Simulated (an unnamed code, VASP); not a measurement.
**SrFe2As2 in two plane-wave programs**

One calculation is typed for both programs; each brings its own data sets and cutoff. How far apart do they land? The cell comes out of the VASP series on this material, whose earlier steps may have relaxed, scaled or displaced it; both programs get it as it stands.

Main program and level: unnamed code; plane waves, with VASP 6.6.1 beside it; relaxation of cell and atoms at PBEsol.

## 1. The structure

Symmetry: I4/mmm, No. 139, tetragonal system. The conventional cell has a = 3.936 Å, b = 3.936 Å, c = 11.203 Å, α = 90.00°, β = 90.00°, γ = 90.00°. Sr has 8 As at 3.23 Å and 8 Fe at 3.42 Å nearest. As has 4 Fe at 2.29 Å and 4 Sr at 3.23 Å and 1 As at 3.27 Å nearest. Nearest to Fe lie 4 As at 2.29 Å and 4 Fe at 2.78 Å and 4 Sr at 3.42 Å. Farther neighbours are not listed. That group holds within 0.01 Å; judged at 0.001 Å it is Fmmm (No. 69).

As a file:

```cif
data_structure
_symmetry_space_group_name_H-M 'P 1'
_symmetry_Int_Tables_number 1
_cell_length_a 6.2545
_cell_length_b 6.2550
_cell_length_c 3.9358
_cell_angle_alpha 71.655
_cell_angle_beta 71.668
_cell_angle_gamma 36.677
_cell_volume 86.77
loop_
_atom_site_label
_atom_site_type_symbol
_atom_site_fract_x
_atom_site_fract_y
_atom_site_fract_z
_atom_site_occupancy
Sr1 Sr 0.00000 0.00000 0.00000 1
As2 As 0.64582 0.64582 0.35418 1
As3 As 0.35418 0.35418 0.64582 1
Fe4 Fe 0.25000 0.25000 0.25000 1
Fe5 Fe 0.75000 0.75000 0.75000 1
```

## 2. VASP: relaxation of cell and atoms, PBEsol

The relaxed volume is the usual yardstick between codes: its relative difference is about their pressure difference at one cell divided by the bulk modulus.

Lines of VASP's logs that name or quote its potential files are left out.

INCAR

```
SYSTEM = SrFe2As2
PREC = Accurate
ENCUT = 450
EDIFF = 1E-06
NELM = 100
ISMEAR = 1
SIGMA = 0.15
LREAL = .FALSE.
ALGO = Normal
GGA = PS
NBANDS = 26
ISPIN = 2
MAGMOM = 0 0 0 3 -3
LASPH = .TRUE.
LMAXMIX = 4
LORBIT = 11
LWAVE = .FALSE.
LCHARG = .FALSE.
KPAR = 8
IBRION = 2
NSW = 50
ISIF = 3
EDIFFG = -0.006
```

POSCAR

```
SrFe2As2
1.0
    0.0000000000      2.7825308525      5.6014962026
    2.7836011424      0.0000000000      5.6014962026
    2.7836011424      2.7825308525      0.0000000000
Sr As Fe
1 2 2
Direct
    0.0000000000      0.0000000000      0.0000000000
    0.6458229775      0.6458229775      0.3541770225
    0.3541770225      0.3541770225      0.6458229775
    0.2500000000      0.2500000000      0.2500000000
    0.7500000000      0.7500000000      0.7500000000
```

KPOINTS

```
Automatic mesh
0
Gamma
8 8 8
0 0 0
```

Potentials, in the order of the species: Sr_sv, As and Fe (PBE family, release 64).

Command:

```sh
$ mpirun -np 8 vasp_std
```

Numbers of over 12 decimals in the logs are rounded to 6 here.

Log:

```text
[banner, memory and clock lines left out]
running    8 mpi-ranks, on    1 nodes
 distrk:  each k-point on    1 cores,    8 groups
 distr:  one band on    1 cores,    1 groups

 POSCAR found type information on POSCAR SrAsFe
 POSCAR found :  3 types and       5 ions
|                                                                             |
|           W    W    AA    RRRRR   N    N  II  N    N   GGGG   !!!           |
|           W    W   A  A   R    R  NN   N  II  NN   N  G    G  !!!           |
|           W    W  A    A  R    R  N N  N  II  N N  N  G       !!!           |
|           W WW W  AAAAAA  RRRRR   N  N N  II  N  N N  G  GGG   !            |
|           WW  WW  A    A  R   R   N   NN  II  N   NN  G    G                |
|           W    W  A    A  R    R  N    N  II  N    N   GGGG   !!!           |
|                                                                             |
|     For optimal performance we recommend to set                             |
|       NCORE = 2 up to number-of-cores-per-socket                            |
|     NCORE specifies how many cores store one orbital (NPAR=cpu/NCORE).      |
|     This setting can greatly improve the performance of VASP for DFT.       |
|     The default, NCORE=1 might be grossly inefficient on modern             |
|     multi-core architectures or massively parallel machines. Do your        |
|     Unfortunately you need to use the default for GW and RPA                |
|     calculations (for HF NCORE is supported but not extensively tested      |
|     yet).                                                                   |
|                                                                             |

|                                                                             |
|               ----> ADVICE to this user running VASP <----                  |
|                                                                             |
|     You enforced a specific xc type in the INCAR file but a different       |
|     [... a line on the potential file left out ...]
|     I HOPE YOU KNOW WHAT YOU ARE DOING!                                     |
|                                                                             |

 LDA part: xc-table for (Slater+PW92), standard interpolation
 POSCAR, INCAR and KPOINTS ok, starting setup
 FFT: planning ... GRIDC
 FFT: planning ... GRID_SOFT
 FFT: planning ... GRID
 WAVECAR not read
 entering main loop
       N       E                     dE             d eps       ncg     rms          rms(c)
DAV:   1     0.262709122682E+03    0.26271E+03   -0.14358E+04  9880   0.127E+03
DAV:   2    -0.127383817462E+02   -0.27545E+03   -0.26374E+03  9884   0.319E+02
DAV:   3    -0.347213851858E+02   -0.21983E+02   -0.21291E+02 12758   0.997E+01
DAV:   4    -0.358059580708E+02   -0.10846E+01   -0.10758E+01 16572   0.209E+01
DAV:   5    -0.358451024805E+02   -0.39144E-01   -0.39096E-01 14684   0.305E+00    0.305E+01
DAV:   6    -0.433650635750E+02   -0.75200E+01   -0.80378E+01 14348   0.109E+02    0.339E+01
DAV:   7    -0.327153310781E+02    0.10650E+02   -0.50931E+01 13078   0.998E+01    0.989E+00
DAV:   8    -0.330221106908E+02   -0.30678E+00   -0.47195E+00 12122   0.104E+01    0.725E+00
DAV:   9    -0.328744883777E+02    0.14762E+00   -0.73339E-01 15426   0.859E+00    0.312E+00
DAV:  10    -0.328777795540E+02   -0.32912E-02   -0.70697E-02 16340   0.201E+00    0.186E+00
DAV:  11    -0.328776031928E+02    0.17636E-03   -0.21689E-02 15784   0.151E+00    0.364E-01
DAV:  12    -0.328788493320E+02   -0.12461E-02   -0.68081E-03 15758   0.840E-01    0.336E-01
DAV:  13    -0.328789235580E+02   -0.74226E-04   -0.30576E-04 11014   0.125E-01    0.325E-01
DAV:  14    -0.328792074019E+02   -0.28384E-03   -0.35286E-04 15656   0.196E-01    0.341E-01
DAV:  15    -0.328805520067E+02   -0.13446E-02   -0.94037E-03 15212   0.114E+00    0.335E-01
DAV:  16    -0.328814888441E+02   -0.93684E-03   -0.91844E-03 15284   0.104E+00    0.348E-01
DAV:  17    -0.328815609077E+02   -0.72064E-04   -0.33223E-04 10720   0.122E-01    0.315E-01
DAV:  18    -0.328818617045E+02   -0.30080E-03   -0.15001E-03 15324   0.448E-01    0.276E-01
DAV:  19    -0.328825443846E+02   -0.68268E-03   -0.20591E-02 15110   0.164E+00    0.989E-02
DAV:  20    -0.328827590933E+02   -0.21471E-03   -0.45311E-03 15592   0.654E-01    0.292E-02
DAV:  21    -0.328828064855E+02   -0.47392E-04   -0.11637E-03 15564   0.370E-01    0.221E-02
DAV:  22    -0.328828099849E+02   -0.34994E-05   -0.11962E-03 15198   0.391E-01    0.813E-03
DAV:  23    -0.328828166825E+02   -0.66976E-05   -0.49413E-05 14194   0.739E-02    0.823E-03
[...]
DAV:   7    -0.328827173745E+02   -0.23898E-06   -0.26884E-06  7602   0.138E-02
   3 F= -.32882717E+02 E0= -.32882855E+02  d E =0.100146E-03  mag=    -0.0000
[... from here on, the cycles between the ionic steps are left out ...]
   4 F= -.32882819E+02 E0= -.32882960E+02  d E =-.132293E-05  mag=    -0.0000
   5 F= -.32882822E+02 E0= -.32882962E+02  d E =-.456202E-05  mag=    -0.0000
   6 F= -.32882823E+02 E0= -.32882962E+02  d E =-.571293E-05  mag=    -0.0000
   7 F= -.32882809E+02 E0= -.32882952E+02  d E =0.139684E-04  mag=    -0.0000
   8 F= -.32882813E+02 E0= -.32882955E+02  d E =0.104794E-04  mag=    -0.0000
   9 F= -.32882818E+02 E0= -.32882959E+02  d E =0.556891E-05  mag=    -0.0000
  10 F= -.32882820E+02 E0= -.32882961E+02  d E =0.303946E-05  mag=     0.0000
  11 F= -.32882821E+02 E0= -.32882962E+02  d E =0.202644E-05  mag=    -0.0000
  12 F= -.32882823E+02 E0= -.32882962E+02  d E =0.403045E-06  mag=    -0.0000
  13 F= -.32882822E+02 E0= -.32882962E+02  d E =0.163610E-05  mag=    -0.0000
  14 F= -.32882822E+02 E0= -.32882961E+02  d E =0.166666E-05  mag=    -0.0000
  15 F= -.32882821E+02 E0= -.32882962E+02  d E =0.177881E-05  mag=    -0.0000
  16 F= -.32882826E+02 E0= -.32882968E+02  d E =-.497741E-05  mag=    -0.0000
 ZBRENT: can't locate minimum, use default step
 trial-energy change:   -0.000005  1 .order   -0.000006   -0.000006   -0.000006
 step:   0.9596(harm=  0.9596)  dis= 0.00031  next Energy=   -32.882847 (dE=-0.256E-04)
 bond charge predicted
       N       E                     dE             d eps       ncg     rms          rms(c)
DAV:   1    -0.328828996347E+02   -0.72601E-04   -0.14994E-03 10590   0.419E-01    0.827E-02
DAV:   2    -0.328830442979E+02   -0.14466E-03   -0.13880E-03 14442   0.486E-01    0.127E-01
DAV:   3    -0.328828298780E+02    0.21442E-03   -0.69023E-04 14394   0.346E-01    0.212E-02
DAV:   4    -0.328828250092E+02    0.48687E-05   -0.45675E-05 14362   0.383E-02    0.208E-02
DAV:   5    -0.328828247847E+02    0.22449E-06   -0.14052E-06  9740   0.821E-03
  17 F= -.32882825E+02 E0= -.32882971E+02  d E =-.333066E-05  mag=     0.0000
 curvature:  -0.74 expect dE=-0.274E-05 dE for cont linesearch -0.778E-07
 trial: gam= 0.08865 g(F)=  0.244E-05 g(S)=  0.128E-05 ort = 0.159E-05 (trialstep = 0.384E+00)
 search vector abs. value=  0.419E-05
 reached required accuracy - stopping structural energy minimisation
```

Hardware: 8 MPI ranks of Intel Xeon 6975P-C (Granite Rapids), shared host.

OUTCAR, selected parts (step 2):

```text
ion  position               nearest neighbor table
   1  0.000  0.000  0.000-   2 3.23   2 3.23   3 3.23   3 3.23   2 3.23   3 3.23   3 3.23   2 3.23
                             5 3.42   4 3.42   5 3.42   5 3.42   4 3.42   5 3.42   4 3.42   4 3.42
   2  0.646  0.646  0.354-   4 2.29   5 2.29   5 2.29   4 2.29   1 3.23   1 3.23   1 3.23   1 3.23
                             1 3.97
   3  0.354  0.354  0.646-   4 2.29   4 2.29   5 2.29   5 2.29   1 3.23   1 3.23   1 3.23   1 3.23
                             1 3.97
   4  0.250  0.250  0.250-   3 2.29   3 2.29   2 2.29   2 2.29   5 2.78   5 2.78   5 2.78   5 2.78
                             1 3.42   1 3.42   1 3.42   1 3.42
   5  0.750  0.750  0.750-   3 2.29   2 2.29   2 2.29   3 2.29   4 2.78   4 2.78   4 2.78   4 2.78
                             1 3.42   1 3.42   1 3.42   1 3.42

  LATTYP: Found a face centered orthorhombic cell.
 ALAT       =     5.5650617050
 B/A-ratio  =     1.0003846462
 C/A-ratio  =     2.0130940139

 Subroutine GETGRP returns: Found  8 space group operations
 (whereof  8 operations were pure point group operations)

The static configuration has the point symmetry D_2h.

 Found     95 irreducible k-points:

   k-points           NKPTS =     95   k-points in BZ     NKDIM =     95   number of bands    NBANDS=     26

   dimension x,y,z NGX =    48 NGY =   48 NGZ =   28
   dimension x,y,z NGXF=    96 NGYF=   96 NGZF=   56

   ENCUT  =  450.0 eV  33.07 Ry    5.75 a.u.  10.82 10.82  6.81*2*pi/ulx,y,z

   NELECT =      36.0000    total number of electrons

 k-points in reciprocal lattice and weights: Automatic mesh
   0.00000000  0.00000000  0.00000000       0.002
   0.12500000  0.00000000 -0.00000000       0.016
   0.25000000  0.00000000 -0.00000000       0.016
   0.37500000  0.00000000  0.00000000       0.016
   0.50000000  0.00000000 -0.00000000       0.008
   0.12500000  0.12500000  0.00000000       0.004
   0.25000000  0.12500000 -0.00000000       0.016
   0.37500000  0.12500000  0.00000000       0.016
   0.50000000  0.12500000  0.00000000       0.016
[...]
-0.12500000  0.37500000  0.50000000       0.004
   0.00000000  0.50000000  0.50000000       0.002

 average (electrostatic) potential at core
       1 -35.3160       2 -48.8009       3 -48.8009       4 -43.1317       5 -43.1317

 E-fermi :   5.5704

 spin component 1
 k-point     1 :       0.0000    0.0000    0.0000
  band No.  band energies     occupation
    ...
     14       4.8318      1.00000
     15       4.8975      1.00000
     16       5.3650      1.03284
     17       5.4337      1.01323
     18       5.4338      1.01317
     19       6.0954     -0.00000
     20       6.2508     -0.00000
     21       8.1740     -0.00000
     22       8.1740     -0.00000
     23       8.5940      0.00000
    ...

 k-point     2 :       0.1250    0.0000   -0.0000
  band No.  band energies     occupation
    ...
     14       4.7766      1.00000
     15       4.9279      1.00000
     16       5.2628      1.00678
     17       5.3146      1.01832
     18       5.3399      1.02600
     19       6.1823     -0.00000
     20       6.2160     -0.00000
     21       7.8909     -0.00000
     22       7.9217     -0.00000
     23       9.3426      0.00000
    ...

 k-point     3 :       0.2500    0.0000   -0.0000
  band No.  band energies     occupation
    ...
     14       4.6466      1.00000
     15       4.9406      1.00000
     16       4.9883      1.00000
     17       5.0251      1.00000
     18       5.1957      1.00117
     19       6.0128     -0.00012
     20       6.5043     -0.00000
     21       7.4715     -0.00000
     22       8.3740     -0.00000
     23       8.7889      0.00000
    ...

 k-point     4 :       0.3750    0.0000    0.0000
  band No.  band energies     occupation
    ...
     14       4.4765      1.00000
     15       4.6333      1.00000
     16       4.6345      1.00000
     17       4.8527      1.00000
     18       5.0536      1.00001
     19       6.2008     -0.00000
     20       6.6578     -0.00000
     21       7.5138     -0.00000
     22       7.8167     -0.00000
     23       9.2377      0.00000
    ...

 k-point     5 :       0.5000    0.0000   -0.0000
  band No.  band energies     occupation
    ...
     14       4.2430      1.00000
     15       4.3953      1.00000
     16       4.4210      1.00000
     17       4.8104      1.00000
     18       4.9601      1.00000
     19       6.6215     -0.00000
     20       6.7087     -0.00000
     21       7.0337     -0.00000
     22       7.8139     -0.00000
     23       9.1408      0.00000
    ...

 k-point     6 :       0.1250    0.1250    0.0000
  band No.  band energies     occupation
    ...
     14       4.7177      1.00000
     15       4.9290      1.00000
     16       5.3695      1.03374
     17       5.4598      0.97207
     18       5.4599      0.97203
     19       6.0954     -0.00000
     20       6.4254     -0.00000
     21       8.2218     -0.00000
     22       8.2219     -0.00000
     23       8.5347     -0.00000
    ...

  Total        0.0063444      0.0082539      0.0049492     -0.0000000      0.0000000      0.0000000
  in kB        0.1171570      0.1524180      0.0913926     -0.0000000      0.0000000      0.0000000
  external PRESSURE =       0.1203225 kB  Pullay stress =       0.0000000 kB

  energy-cutoff  :      450.00
  volume of cell :       86.76
      direct lattice vectors                 reciprocal lattice vectors
    -0.000000000  2.783256310  5.600016020    -0.179642788  0.179645690  0.089285459
     2.783301264  0.000000000  5.600016020     0.179642788 -0.179645690  0.089285459
     2.783301264  2.783256310  0.000000000     0.179642788  0.179645690 -0.089285459

 POSITION                                       TOTAL-FORCE (eV/Angst)
 -----------------------------------------------------------------------------------
      0.00000      0.00000      0.00000         0.000000      0.000000     -0.000000
      2.78330      2.78326      7.23311         0.000000      0.000000      0.005027
      2.78330      2.78326      3.96693         0.000000      0.000000     -0.005027
      1.39165      1.39163      2.80001        -0.000000     -0.000000     -0.000000
      4.17495      4.17488      8.40002         0.000000     -0.000000      0.000000
 -----------------------------------------------------------------------------------
    total drift:                                0.000000     -0.000000     -0.000000

  FREE ENERGIE OF THE ION-ELECTRON SYSTEM (eV)
  ---------------------------------------------------
  free  energy   TOTEN  =       -32.8828247847 eV

  energy  without entropy=      -32.8832635379  energy(sigma->0) =      -32.88297104

 reached required accuracy - stopping structural energy minimisation

 total charge
# of ion       s       p       d       tot
------------------------------------------
    1        2.009   5.749   0.264   8.022
    2        1.208   1.606   0.097   2.911
    3        1.208   1.606   0.097   2.911
    4        0.419   0.524   6.551   7.494
    5        0.419   0.524   6.551   7.494
--------------------------------------------------
tot          5.262  10.009  13.560  28.831

 magnetization (x)
# of ion       s       p       d       tot
------------------------------------------
    1        0.000   0.000   0.000   0.000
    2        0.000   0.000   0.000   0.000
    3        0.000   0.000   0.000   0.000
    4       -0.000  -0.000  -0.000  -0.000
    5        0.000   0.000   0.000   0.000
--------------------------------------------------
tot          0.000   0.000   0.000   0.000

[... 1 further part left out ...]
```

The run keeps the 8 symmetry operations of its start, so it cannot find a distortion of lower symmetry.

[end of part 1 of 2]

[Lines on the potential files, build, host, timing and source positions are cut from VASP's logs without a mark.]

[Logs are printed without paths, hosts, clocks, repeated set-up lines and the standing remarks that a program may print on its own settings, such as how far it seeks lower states.]

[Hosts, paths, dates, database ids (printed as entryN), source tags and the programs' standing remarks are cut or masked in the printed files.]
